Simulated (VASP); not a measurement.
# Settings for GaN: rigid-band doping

GaN, P6_3mc (no. 186), 4 atoms in the cell. LDA, rigid bands at a fixed Fermi level; PAW potentials Ga_d, N (LDA set). VASP 6.6.1.

Wanted: carrier densities within 10 %.

Carrier densities: for Fermi levels at -0.1, 0 and 0.05 eV from the valence top, then at -0.05, 0 and 0.1 eV from the conduction bottom; negative numbers are holes.

POSCAR:
```
GaN
1.0
    3.1800000000      0.0000000000      0.0000000000
   -1.5900000000      2.7539607840      0.0000000000
    0.0000000000      0.0000000000      5.1660000000
Ga N
2 2
Direct
    0.6666666667      0.3333333333      0.5000000000
    0.3333333333      0.6666666667      0.0000000000
    0.6666666667      0.3333333333      0.8750000000
    0.3333333333      0.6666666667      0.3750000000
```

The series start from k mesh: 23 × 23 × 13; Cutoff ENCUT (eV): 400. Each series keeps the choices made before it, and each single choice may use up half of a tolerance. Times cover all steps of a run.

## k mesh

| k mesh | Carrier densities, largest deviation | Time (s) |
|---|---|---|
| 8 × 8 × 5 | 4864 % | 13 |
| 15 × 15 × 8 | 782 % | 23 |
| 23 × 23 × 13 | 133 % | 55 |
| 33 × 33 × 18 (reference) | 0 % | 118 |

Chosen: 33 × 33 × 18; the next looser run is off by more than half of the tolerance, so convergence isn't shown beyond this value.

## Cutoff ENCUT (eV)

| Cutoff ENCUT (eV) | Carrier densities, largest deviation | Time (s) |
|---|---|---|
| 300 | 15 % | 77 |
| 400 | 12 % | 118 |
| 500 | 0.26 % | 128 |
| 700 (reference) | 0 % | 212 |

Chosen: 500, the loosest value from which every tighter one stays within half of the tolerance.

## All choices together

| Input | Carrier densities, largest deviation | Time (s) |
|---|---|---|
| the mesh of a ground-state run (naive) | 4818 % | 14 |
| chosen settings | 0.26 % | 128 |
| reference settings throughout | 0 % | 212 |

The chosen settings stay within the tolerance of the reference run, but the reference itself isn't shown to be converged in: k mesh.

Values of the reference run: Carrier densities: -6.1e20, -6.96e19, -1.25e19, 3.55e17, 1.6e18, 1.32e19 cm^-3.

## The input

INCAR.step1:
```
ALGO = Normal
EDIFF = 1E-6
ENCUT = 500
GGA = CA
ISMEAR = 0
KPAR = 4
LASPH = True
LCHARG = True
LREAL = False
LWAVE = False
NBANDS = 26
NELM = 120
PREC = Accurate
SIGMA = 0.02
```

INCAR.step2, as INCAR.step1 but for:
```
- LCHARG = True
- LWAVE = False
+ ICHARG = 11
+ ISTART = 0
+ LCHARG = False
+ LWAVE = True
```

INCAR.step3:
```
ALGO = None
EDIFF = 1E-6
EFERMI = 5.0822
ENCUT = 500
GGA = CA
ICHARG = 11
ISMEAR = -1
ISTART = 1
KPAR = 4
LASPH = True
LCHARG = False
LREAL = False
LWAVE = False
NBANDS = 26
NELM = 1
PREC = Accurate
SIGMA = 0.02585
```

INCAR.step4, as INCAR.step3 but for:
```
- EFERMI = 5.0822
+ EFERMI = 5.1822
```

INCAR.step5 to INCAR.step8 change the same tag again: EFERMI = 5.2322, 7.1222, 7.1722, 7.2722.

KPOINTS.step1:
```
k-points
0
Gamma
  8 8 5
```

KPOINTS.step2:
```
Automatic mesh
0
Gamma
  33 33 18
  0 0 0
```

Commands (each step's output is kept before the next begins):
```
cat potpaw_LDA.64/Ga_d/POTCAR potpaw_LDA.64/N/POTCAR > POTCAR
cp INCAR.step1 INCAR
cp KPOINTS.step1 KPOINTS
mpirun -np 4 vasp_std > vasp.out
cp INCAR.step2 INCAR
cp KPOINTS.step2 KPOINTS
mpirun -np 4 vasp_std > vasp.out
cp INCAR.step3 INCAR
mpirun -np 4 vasp_std > vasp.out
cp INCAR.step4 INCAR
mpirun -np 4 vasp_std > vasp.out
cp INCAR.step5 INCAR
mpirun -np 4 vasp_std > vasp.out
cp INCAR.step6 INCAR
mpirun -np 4 vasp_std > vasp.out
cp INCAR.step7 INCAR
mpirun -np 4 vasp_std > vasp.out
cp INCAR.step8 INCAR
mpirun -np 4 vasp_std > vasp.out
```

The chosen input took VASP 6.6.1 128 s on 4 cores (Intel Xeon 6975P-C (Granite Rapids)), a shared host.

## An input that fails: Fermi levels taken from another run whose energies lie 1 eV higher

It runs to its end, but against the unchanged starting input it is off by 73118 % in the carrier densities.

Changes against the starting input:
```
(step 3)
- EFERMI = 5.0869
+ EFERMI = 6.0869
(step 4)
- EFERMI = 5.1869
+ EFERMI = 6.1869
(step 5)
- EFERMI = 5.2369
+ EFERMI = 6.2369
(step 6)
- EFERMI = 7.1155
+ EFERMI = 8.1155
(step 7)
- EFERMI = 7.1655
+ EFERMI = 8.1655
(step 8)
- EFERMI = 7.2655
+ EFERMI = 8.2655
```
